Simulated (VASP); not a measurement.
Sb2Au:

```
CELL_PARAMETERS angstrom
0.00000 3.44063 3.44063
3.44063 0.00000 3.44063
3.44063 3.44063 0.00000
ATOMIC_POSITIONS crystal
Sb 0.25000 0.25000 0.25000
Sb 0.75000 0.75000 0.75000
Au 0.00000 0.00000 0.00000
```

```yaml
Program: VASP 6.6.1
Task: relaxation of cell and atoms
Functional: PBEsol
Potentials_or_basis: VASP PAW PBE potentials, release 64 (Sb, Au)
Cutoff: 600 eV
k_mesh: 10 × 10 × 10
Occupations: gaussian, width 0.1 eV
Spin: no spin polarisation
```

At the start: pressure -3.6 GPa; volume 27.15 Å³/atom.

**Question.** How do energy, volume and symmetry change on relaxing?

**Answer.** Over 3 steps the energy falls by 15.1 meV/atom and the volume is 25.87 Å³/atom (-4.7 %); space group Fm-3m (No. 225, to 0.05 Å).

Step by step:
```csv
step,energy change (eV),largest force (eV/Å),pressure (GPa),volume (Å³)
1,0.0000,0.0000,-3.59,81.46
2,-0.0099,0.0000,3.92,74.50
3,-0.0453,0.0000,0.01,77.61
```

Final structure:
```cif
data_structure
_symmetry_space_group_name_H-M 'P 1'
_symmetry_Int_Tables_number 1
_cell_length_a 4.7879
_cell_length_b 4.7879
_cell_length_c 4.7879
_cell_angle_alpha 60.000
_cell_angle_beta 60.000
_cell_angle_gamma 60.000
_cell_volume 77.61
loop_
_atom_site_label
_atom_site_type_symbol
_atom_site_fract_x
_atom_site_fract_y
_atom_site_fract_z
_atom_site_occupancy
Sb1 Sb 0.25000 0.25000 0.25000 1
Sb2 Sb 0.75000 0.75000 0.75000 1
Au1 Au 0.00000 0.00000 0.00000 1
```

Caveat: the PAW data sets were made with another functional, which shifts forces and pressure a little.

The PBEsol cell relaxation behind this (3 atoms in its input) took 2.7 min (wall time) on one MPI rank of AMD EPYC 7R43 (Zen 3). Launch command: `mpirun -np 1 vasp_std > vasp.out`. The host was shared with other jobs, which can slow a run.
